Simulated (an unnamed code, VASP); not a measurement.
# Na2Te: VASP beside the unnamed code

One calculation is typed for both programs; each brings its own data sets and cutoff. How far apart do they land? The cell comes out of the VASP series on this material, whose earlier steps may have relaxed, scaled or displaced it; both programs get it as it stands.

Main program and level: unnamed code; plane waves, with VASP 6.6.1 beside it; relaxation of cell and atoms at PBEsol with D3(BJ).

## Step 1: Set-up

Symmetry: Fm-3m, No. 225, cubic system. The conventional cell has a = 7.097 Å, b = 7.097 Å, c = 7.097 Å, α = 90.00°, β = 90.00°, γ = 90.00°. Nearest to Te lie 8 Na at 3.07 Å. Nearest to Na lie 4 Te at 3.07 Å. Farther neighbours and most contacts between anions are not listed.

## Step 2: VASP: relaxation of cell and atoms, PBEsol with D3(BJ)

The relaxed volume is the usual yardstick between codes: its relative difference is about their pressure difference at one cell divided by the bulk modulus.

Lines of VASP's logs that name or quote its potential files are left out.

Input file INCAR:

```
SYSTEM = Na2Te
PREC = Accurate
ENCUT = 450
EDIFF = 1E-06
NELM = 100
ISMEAR = 1
SIGMA = 0.15
LREAL = .FALSE.
ALGO = Normal
GGA = PS
IVDW = 12
NBANDS = 16
LORBIT = 11
LWAVE = .FALSE.
LCHARG = .FALSE.
KPAR = 4
IBRION = 2
NSW = 50
ISIF = 3
EDIFFG = -0.006
```

Input file POSCAR:

```
Na2Te
1.0
    0.0000000000      3.5483262820      3.5483262820
    3.5483262820      0.0000000000      3.5483262820
    3.5483262820      3.5483262820      0.0000000000
Te Na
1 2
Direct
    0.0000000000      0.0000000000      0.0000000000
    0.7500000000      0.7500000000      0.7500000000
    0.2500000000      0.2500000000      0.2500000000
```

Input file KPOINTS:

```
Automatic mesh
0
Gamma
8 8 8
0 0 0
```

PAW data sets: Te and Na_pv (PBE family, release 64).

Started as:

```
$ mpirun -np 4 vasp_std
```

Numbers of over 12 decimals in the logs are rounded to 6 here.

Log:

```text
[banner, memory and clock lines left out]
running    4 mpi-ranks, on    1 nodes
 distrk:  each k-point on    1 cores,    4 groups
 distr:  one band on    1 cores,    1 groups

 POSCAR found type information on POSCAR TeNa
 POSCAR found :  2 types and       3 ions
|                                                                             |
|               ----> ADVICE to this user running VASP <----                  |
|                                                                             |
|     You enforced a specific xc type in the INCAR file but a different       |
|     [... a line on the potential file left out ...]
|     I HOPE YOU KNOW WHAT YOU ARE DOING!                                     |
|                                                                             |

 LDA part: xc-table for (Slater+PW92), standard interpolation
 POSCAR, INCAR and KPOINTS ok, starting setup
 FFT: planning ... GRIDC
 FFT: planning ... GRID_SOFT
 FFT: planning ... GRID
 WAVECAR not read
 entering main loop
       N       E                     dE             d eps       ncg     rms          rms(c)
DAV:   1     0.129846090444E+03    0.12985E+03   -0.92256E+03   928   0.106E+03
DAV:   2    -0.163604863057E+01   -0.13148E+03   -0.12956E+03   976   0.299E+02
DAV:   3    -0.921102066393E+01   -0.75750E+01   -0.75590E+01  1216   0.784E+01
DAV:   4    -0.932803996853E+01   -0.11702E+00   -0.11700E+00  1112   0.105E+01
DAV:   5    -0.933225587520E+01   -0.42159E-02   -0.42158E-02  1336   0.183E+00    0.248E+00
DAV:   6    -0.904137064811E+01    0.29089E+00   -0.40703E-01  1192   0.361E+00    0.159E+00
DAV:   7    -0.899050223173E+01    0.50868E-01   -0.23378E-01  1128   0.213E+00    0.885E-01
DAV:   8    -0.899486901997E+01   -0.43668E-02   -0.12695E-02   976   0.105E+00    0.187E-01
DAV:   9    -0.899454178809E+01    0.32723E-03   -0.85118E-04  1112   0.317E-01    0.661E-02
DAV:  10    -0.899476214584E+01   -0.22036E-03   -0.38516E-04  1000   0.153E-01    0.227E-02
DAV:  11    -0.899477425703E+01   -0.12111E-04   -0.53080E-05  1032   0.723E-02    0.570E-03
DAV:  12    -0.899477607036E+01   -0.18133E-05   -0.83923E-06  1088   0.141E-02    0.512E-03
DAV:  13    -0.899477588639E+01    0.18397E-06   -0.52999E-07   776   0.408E-03
   1 F= -.97893298E+01 E0= -.97906447E+01  d E =-.978933E+01
 curvature:   0.00 expect dE= 0.000E+00 dE for cont linesearch  0.000E+00
 trial: gam= 0.00000 g(F)=  0.739E-46 g(S)=  0.585E-04 ort = 0.000E+00 (trialstep = 0.100E+01)
 search vector abs. value=  0.585E-04
 bond charge predicted
       N       E                     dE             d eps       ncg     rms          rms(c)
DAV:   1    -0.899369116524E+01    0.10849E-02   -0.73246E-03  1176   0.134E+00    0.108E-01
DAV:   2    -0.899347637778E+01    0.21479E-03   -0.25200E-04  1160   0.216E-01    0.546E-02
DAV:   3    -0.899341216479E+01    0.64213E-04   -0.13436E-04  1192   0.142E-01    0.136E-02
DAV:   4    -0.899341010038E+01    0.20644E-05   -0.27766E-06   984   0.197E-02    0.116E-02
DAV:   5    -0.899340844647E+01    0.16539E-05   -0.73441E-07   552   0.104E-02    0.788E-04
DAV:   6    -0.899340842097E+01    0.25496E-07   -0.14357E-07   512   0.515E-03
   2 F= -.97893650E+01 E0= -.97906747E+01  d E =-.352519E-04
 trial-energy change:   -0.000035  1 .order   -0.000036   -0.000058   -0.000013
 step:   1.2919(harm=  1.2919)  dis= 0.00000  next Energy=    -9.789368 (dE=-0.378E-04)
 reached required accuracy - stopping structural energy minimisation
```

OUTCAR, selected parts (step 2):

```text
ion  position               nearest neighbor table
   1  0.000  0.000  0.000-   2 3.07   3 3.07   2 3.07   2 3.07   2 3.07   3 3.07   3 3.07   3 3.07

  LATTYP: Found a face centered cubic cell.
 ALAT       =     7.0966525640

 Subroutine GETGRP returns: Found 48 space group operations
 (whereof 48 operations were pure point group operations)

The static configuration has the point symmetry O_h .

 Found     29 irreducible k-points:

   k-points           NKPTS =     29   k-points in BZ     NKDIM =     29   number of bands    NBANDS=     16

   dimension x,y,z NGX =    36 NGY =   36 NGZ =   36
   dimension x,y,z NGXF=    72 NGYF=   72 NGZF=   72

   ENCUT  =  450.0 eV  33.07 Ry    5.75 a.u.   8.68  8.68  8.68*2*pi/ulx,y,z

   NELECT =      20.0000    total number of electrons

 k-points in reciprocal lattice and weights: Automatic mesh
   0.00000000  0.00000000  0.00000000       0.002
   0.12500000  0.00000000  0.00000000       0.016
   0.25000000  0.00000000  0.00000000       0.016
   0.37500000  0.00000000  0.00000000       0.016
   0.50000000  0.00000000  0.00000000       0.008
   0.12500000  0.12500000  0.00000000       0.012
   0.25000000  0.12500000  0.00000000       0.047
   0.37500000  0.12500000  0.00000000       0.047
   0.50000000  0.12500000  0.00000000       0.047
[...]
-0.37500000  0.50000000  0.12500000       0.023
  -0.25000000  0.50000000  0.25000000       0.012

 Edisp (eV)   -0.79455

 average (electrostatic) potential at core
       1 -90.9238       2 -47.2556       3 -47.2556

 E-fermi :   1.1275

 k-point     1 :       0.0000    0.0000    0.0000
  band No.  band energies     occupation
    ...
      6     -21.5771      2.00000
      7      -8.2588      2.00000
      8       1.0833      1.47491
      9       1.0833      1.47491
     10       1.0833      1.47491
     11       3.2704     -0.00000
     12       6.9381      0.00000
     13       6.9381      0.00000
     14       6.9381      0.00000
     15       8.7484      0.00000
    ...

 k-point     2 :       0.1250    0.0000    0.0000
  band No.  band energies     occupation
    ...
      6     -21.5782      2.00000
      7      -8.2191      2.00000
      8       0.6048      2.00001
      9       1.0495      1.76160
     10       1.0495      1.76160
     11       3.7875     -0.00000
     12       6.8266      0.00000
     13       7.0585      0.00000
     14       7.0585      0.00000
     15       8.3310      0.00000
    ...

 k-point     3 :       0.2500    0.0000    0.0000
  band No.  band energies     occupation
    ...
      6     -21.5812      2.00000
      7      -8.1196      2.00000
      8      -0.1603      2.00000
      9       0.9720      2.05696
     10       0.9720      2.05696
     11       4.4877      0.00000
     12       6.8537      0.00000
     13       7.0156      0.00000
     14       7.0156      0.00000
     15       8.3902      0.00000
    ...

 Edisp (eV)   -0.79596

  Total      -0.00787    -0.00787    -0.00787     0.00000    -0.00000    -0.00000
  in kB      -0.14133    -0.14133    -0.14133     0.00000    -0.00000    -0.00000
  external pressure =       -0.14 kB  Pullay stress =        0.00 kB

  energy-cutoff  :      450.00
  volume of cell :       89.20
      direct lattice vectors                 reciprocal lattice vectors
    -0.000000000  3.546339325  3.546339325    -0.140990456  0.140990456  0.140990456
     3.546339325 -0.000000000  3.546339325     0.140990456 -0.140990456  0.140990456
     3.546339325  3.546339325  0.000000000     0.140990456  0.140990456 -0.140990456

 POSITION                                       TOTAL-FORCE (eV/Angst)
 -----------------------------------------------------------------------------------
     -0.00000      3.54634      3.54634         0.000000     -0.000000     -0.000000
      5.31951      5.31951      5.31951        -0.000000     -0.000000     -0.000000
      1.77317      1.77317      1.77317         0.000000      0.000000      0.000000
 -----------------------------------------------------------------------------------
    total drift:                                0.000000      0.000000      0.000000

  FREE ENERGIE OF THE ION-ELECTRON SYSTEM (eV)
  ---------------------------------------------------
  free  energy   TOTEN  =        -9.7893650378 eV

  energy  without entropy=       -9.7932940664  energy(sigma->0) =       -9.79067471

 reached required accuracy - stopping structural energy minimisation

 total charge
# of ion       s       p       d       tot
------------------------------------------
    1        1.336   2.148   0.002   3.486
    2        0.069   5.989   0.000   6.058
    3        0.069   5.989   0.000   6.058
--------------------------------------------------
tot          1.474  14.126   0.002  15.602

[... 3 further parts left out ...]
```

## Step 3: unnamed code: relaxation of cell and atoms, PBEsol with D3(BJ)

The unnamed code runs on its default PAW (the set named soft_2) files.

The same cell, functional, mesh and smearing now go to the unnamed code, which takes its cutoff from its data sets.

Input file input.yaml:

```yaml
crystal:
  lattice:
    - [0.0, 3.548326282, 3.548326282]
    - [3.548326282, 0.0, 3.548326282]
    - [3.548326282, 3.548326282, 0.0]
  atoms:
    - { symbol: Te, position: [0.0, 0.0, 0.0] }
    - { symbol: Na, position: [0.75, 0.75, 0.75] }
    - { symbol: Na, position: [0.25, 0.25, 0.25] }
hamiltonian:
  xc: pbesol
  pseudopotentials: { kind: paw }
  dispersion: d3bj
kpoints:
  mp_grid: { grid: [8, 8, 8] }
scf:
  occupations: { method: methfessel_paxton, width: 0.15 }
relax:
  f_tol: 0.01
  max_steps: 60
  cell: { stress_tol: 0.05 }
output:
  forces: true
  stress: true
```

Started as:

```
$ dft run input.yaml --threads 4 --pin off --max-ram 9216MiB --backend cpu --events-out ev --progress --plain --runs-dir out
```

Log:

```text
Engine: dft, aarch64-unknown-linux-gnu
Pseudopotentials: kind: paw
Pseudopotential: Te, paw, valence charge 16, recommended cutoff 420 eV (normal), Te.paw
Pseudopotential: Na, paw, valence charge 9, recommended cutoff 420 eV (normal), Na.paw
Functional definition: PBEsol
  exchange = pbesol_x
  correlation = pbesol_c
Crystal: 3 atoms, lattice volume = 89.351 Å³
Basis set: ecut = 420 eV, 1807 PW (Γ), exchange–correlation on 72×72×72 points (8 copies of the dense FFT grid, shifted against one another)
Bands: 21, of which v1, the nominal top of the filled ones, is band 17 counted from 1 (16 counted from 0)
Symmetry: 48 space group operations
Space group: Fm-3m (ITA 225), of the structure as read, at distance tolerance 4.5e-5 Å
k-points: 29 of 512
Non-local potential: Te, projectors of the file, l = 0: 2, l = 1: 2, l = 2: 2, l = 3: 2
Non-local potential: Na, projectors of the file, l = 0: 3, l = 1: 2, l = 2: 1
PAW form: soft (Blöchl's): semilocal exchange-correlation on the pseudo side does not see the compensation charge
PAW frozen core: Te, regenerated for the run's functional, and the local potential with it (the file was generated under x = pbe(κ = 0.804, μ = 0.219515), c = pbe(β = 0.066725))
PAW frozen core: Na, regenerated for the run's functional, and the local potential with it (the file was generated under x = pbe(κ = 0.804, μ = 0.219515), c = pbe(β = 0.066725))
PAW one-centre angular grid: Te, 590 points (default); XC on 64 Gauss nodes
PAW one-centre angular grid: Na, 110 points (default); XC on 64 Gauss nodes
Initial density: superposition of atomic densities (neutral atoms: chi_scale 0, normalization atom), corrected by the library's trained network
Initial wavefunctions: pseudopotential atomic-orbital guess
Functional: x = pbesol(κ = 0.804, μ = 0.123457), c = pbesol(β = 0.046)
SCF iter   1: F=—  HF=-9856.734701 eV  |F-HF|=—  |Δ(HF+E_count)|=         —  Δρ=2.41e-3  dr2=6.31e-3  ethr=1.77e-3  ⟨swp⟩=5.6  Hψ=2802  notcnv=0
preconditioner: auto → none  [insulator: Δε(μ)=2.167 eV  Ē_g=8.326 eV  σ=0.150 eV  W_gap=1.00  n_scr=14 (ndim 8)  ℏωp=11.1 eV  f_vac=0.149  D(μ)=-0.00/eV (n_scr^D=0)  ε∞_Penn≈2.8]
SCF iter   2: F=—  HF=-9856.730693 eV  |F-HF|=—  |Δ(HF+E_count)|=   4.01e-3  S|Δr|=    0.00e0  Δρ=7.50e-4  dr2=2.72e-4  ethr=1.86e-5  ⟨swp⟩=2.6  Hψ=1259  notcnv=0
SCF iter   3: F=—  HF=-9856.730747 eV  |F-HF|=—  |Δ(HF+E_count)|=   5.38e-5  S|Δr|=    0.00e0  Δρ=2.61e-4  dr2=4.47e-5  ethr=8.00e-7  ⟨swp⟩=2.0  Hψ=904  notcnv=0
SCF iter   4: F=—  HF=-9856.730799 eV  |F-HF|=—  |Δ(HF+E_count)|=   5.18e-5  S|Δr|=    0.00e0  Δρ=6.35e-5  dr2=2.43e-6  ethr=1.31e-7  ⟨swp⟩=2.0  Hψ=704  notcnv=0
SCF iter   5: F=-9856.730800 eV  HF=-9856.730800 eV  |F-HF|=8.52e-9  |Δ(HF+E_count)|=   1.21e-6  S|Δr|=    0.00e0  Δρ=3.63e-6  dr2=1.57e-8  ethr=2.94e-10  ⟨swp⟩=3.4  Hψ=2626  notcnv=0
SCF 1 converged in 5 iterations: F = -9856.730800 eV  dr2 = 1.57e-8
  greatest PAW one-centre occupation: 0.999 electrons in one spin orbital (limit 2), on the Na atom at site 2 (counted from 0), in its partial waves of l = 0
relax step   1: F+E_penalty+E_count = -9856.73079972 eV  Δ(F+E_penalty+E_count) = +0.000e0 eV  max|allowed force component| = 6.168e-18 eV/Å  Δτ_max = 0.0000 Å  P = -0.043 GPa  Ω = 89.351 Å³  (5 SCF iters, dr2 threshold 1.00e-7 eV, accepted)
Initial density: handed on by an earlier stage of this run
Initial wavefunctions: pseudopotential atomic-orbital guess (no wavefunctions were taken with the density)
iter 1 solved again at ethr=1.46e-7 eV; its pass at ethr=3.10e-3 eV (dr2=4.96e-5 eV) is discarded
SCF iter   1: F=—  HF=-9856.730774 eV  |F-HF|=—  |Δ(HF+E_count)|=         —  Δρ=3.93e-6  dr2=1.63e-8  ethr=1.46e-7  ⟨swp⟩=3.3  Hψ=4458  notcnv=0
eigensolver tolerance schedule: the retry pair's looser diagonalisation over-reported the residual by 3033.22 of it (diagonalisation noise at 0.17 of the residual, at the tolerance the schedule requests for it); recorded, not acted on — ethr = c·dr2/N_el stays at c = 1.0e-1
preconditioner: auto → none  [insulator: Δε(μ)=2.186 eV  Ē_g=8.352 eV  σ=0.150 eV  W_gap=1.00  n_scr=14 (ndim 8)  ℏωp=11.1 eV  f_vac=0.134  D(μ)=-0.00/eV (n_scr^D=0)  ε∞_Penn≈2.8]
SCF iter   2: F=—  HF=-9856.730800 eV  |F-HF|=—  |Δ(HF+E_count)|=   2.54e-5  S|Δr|=    0.00e0  Δρ=1.76e-6  dr2=2.34e-9  ethr=4.80e-11  ⟨swp⟩=3.0  Hψ=1214  notcnv=0
SCF iter   3: F=—  HF=-9856.730800 eV  |F-HF|=—  |Δ(HF+E_count)|=   4.80e-9  S|Δr|=    0.00e0  Δρ=7.68e-7  dr2=5.80e-10  ethr=6.89e-12  ⟨swp⟩=2.0  Hψ=719  notcnv=0
SCF iter   4: F=-9856.730800 eV  HF=-9856.730800 eV  |F-HF|=3.64e-12  |Δ(HF+E_count)|=   1.67e-9  S|Δr|=    0.00e0  Δρ=7.34e-8  dr2=7.00e-12  ethr=1.00e-12  ⟨swp⟩=5.1  Hψ=3152  notcnv=0
SCF 2 converged in 4 iterations: F = -9856.730800 eV  dr2 = 7.00e-12
relax step   2: F+E_penalty+E_count = -9856.73079973 eV  Δ(F+E_penalty+E_count) = -7.647e-9 eV  max|allowed force component| = 6.168e-18 eV/Å  Δτ_max = 0.0000 Å  P = -0.043 GPa  Ω = 89.351 Å³  stress off target by 4.30e-2 GPa  SCF on the basis re-selected at this cell (its energy is not comparable with the rows above)  (4 SCF iters)
basis re-selected at this cell: Δ(F+E_penalty+E_count) = -7.647e-9 eV, ΔP = -0.000 GPa vs the last step (what re-selecting the basis moved, of the pressure what is left beyond the Pulay correction that the steps carried, after the strain that the cell walked since its last selection, with what the two solves' SCF thresholds leave and, on support functions, any second-order correction that the steps lacked; it is no m [...]
SCF converged after 4 iterations
Stability not checked: this state was not tested for a lower state beside it, because cold or Methfessel-Paxton smearing, or corrected tetrahedra, fill the levels in a way that the test cannot read (fill_not_monotonic; see scf.lower_state_search)
Free energy (F): -9856.730800 eV
Harris-Foulkes:  -9856.730800 eV  (|F-HF|=3.64e-12)
Internal energy: -9856.730800 eV  (E = F + TS)
E sigma→0 (E₀):  -9856.730800 eV
Fermi energy:    4.401401 eV
Step filling:    the computed levels leave a gap of 2.1861 eV = 14.6 smearing widths at the electron count; against every level under it full and every level over it empty, smearing changes F+E_penalty+E_count by +2.82e-24 meV and its σ→0 estimate by -7.33e-23 meV
--- Per-component energies (eV) ---
  E_band       = -731.272187
  E_kinetic    = 424.381508
  E_local      = -4223.939288  (includes V_loc(G=0)·N_el)
  E_nonlocal   = -75.179122
  E_hartree    = 1903.890204
  E_xc         = -201.203340
  E_vxc        = -204.916007  (∫ρ·V_xc dr)
  E_paw        = -5092.302553  (= ΣΔE_a)
  E_vpaw       = -459.399527  (= ΣTr[D̂ρ^β])
  E_aug_tail   = -0.000279  (compensation charges beyond the density's cutoff)
  E_ewald      = -2592.067335
  E_disp       = -0.794796  (pairwise vdW)
  E_core_change = 0.484203  (= ΣΔE_core)
  E_smearing   = 0.000000  (= −TS)
  E_closure    = -0.000000  (closes the sum)
  Σ components = -9856.730800   (vs F -9856.730800, Δ=0.00e0)
--- Forces (eV/Å), atoms counted from 1 ---
  atom   1  Te    -0.00000000     0.00000000    -0.00000000
  atom   2  Na     0.00000000     0.00000000     0.00000000
  atom   3  Na     0.00000000    -0.00000000    -0.00000000
  max |Σ_I F_I| component: 1.85e-17 eV/Å
--- Stress (GPa, compression-positive) ---
       -0.043022      -0.000000       0.000000
       -0.000000      -0.043022      -0.000000
        0.000000       0.000000      -0.043022
  P = ⅓ Tr σ = -0.0430 GPa (-0.430 kbar)
--- Relaxed structure (1 steps of the walk, 1 accepted, 1 SCFs on fresh bases) ---
  F+E_penalty+E_count = -9856.73079973 eV   max|allowed force component| = 6.168e-18 eV/Å   (the final SCF, on the basis selected at the relaxed cell)
  cell:  # Å, volume = 89.3513 Å³
    - [0.0, 3.548326282, 3.548326282]
    - [3.548326282, 0.0, 3.548326282]
    - [3.548326282, 3.548326282, 0.0]
  atoms:
    - { symbol: Te, position: [0.0, 0.0, 0.0] }
    - { symbol: Na, position: [0.75, 0.75, 0.75] }
    - { symbol: Na, position: [0.25, 0.25, 0.25] }
```

Elapsed: 1.4 s, on 4 threads of Arm Neoverse V2, shared host; peak memory 0.4 GiB.

## Step 4: Comparison

Known differences besides the PAW data sets themselves: both relaxations stop at a tolerance, which leaves soft axes loose, and VASP keeps its plane-wave basis; the data sets hold 34 valence electrons in the unnamed code (default PAW (the set named soft_2) files) and 20 in VASP; the cutoff is 420 eV in the unnamed code and 450 eV in VASP; the unnamed code makes its cores anew for this functional, VASP keeps those of its PBE data sets; VASP leaves aspherical gradient terms in its spheres out (LASPH is not set), the unnamed code keeps them; the unnamed code adds a Pulay correction to the stress that steers its cell, VASP none. Total energies have different zeros and are not compared.

Compared:

```csv
quantity,unnamed code,VASP,difference
volume (Å³),89.35,89.20,+0.17 %
"edge a after relaxation, in the typed setting (Å)",5.018,5.015,+0.06 %
```

The walks stopped with -0.04 GPa left in the unnamed code and -0.01 GPa in VASP; each walk ends within a tolerance, so the volume difference is uncertain by about these residues over the bulk modulus, most in soft cells.

## Step 5: What came out

```yaml
difference_in_volume_relaxation_of_cell_and_atoms_pbesol_with_d3_bj: 0.17 %
```

The difference in volume is 0.17 % (relaxation of cell and atoms, PBEsol with D3(BJ)), within the 1.2 % picked in this series as the mark of a large difference, as far as the stopping tolerances let one tell. Differences of this kind measure data sets and numerical settings, not the functional's error against experiment.

[Lines on the potential files, build, host, timing and source positions are cut from VASP's logs without a mark.]

[Logs are printed without paths, hosts, clocks, repeated set-up lines and the standing remarks that a program may print on its own settings, such as how far it seeks lower states.]

[Hosts, paths, dates, database ids (printed as entryN), source tags and the programs' standing remarks are cut or masked in the printed files.]
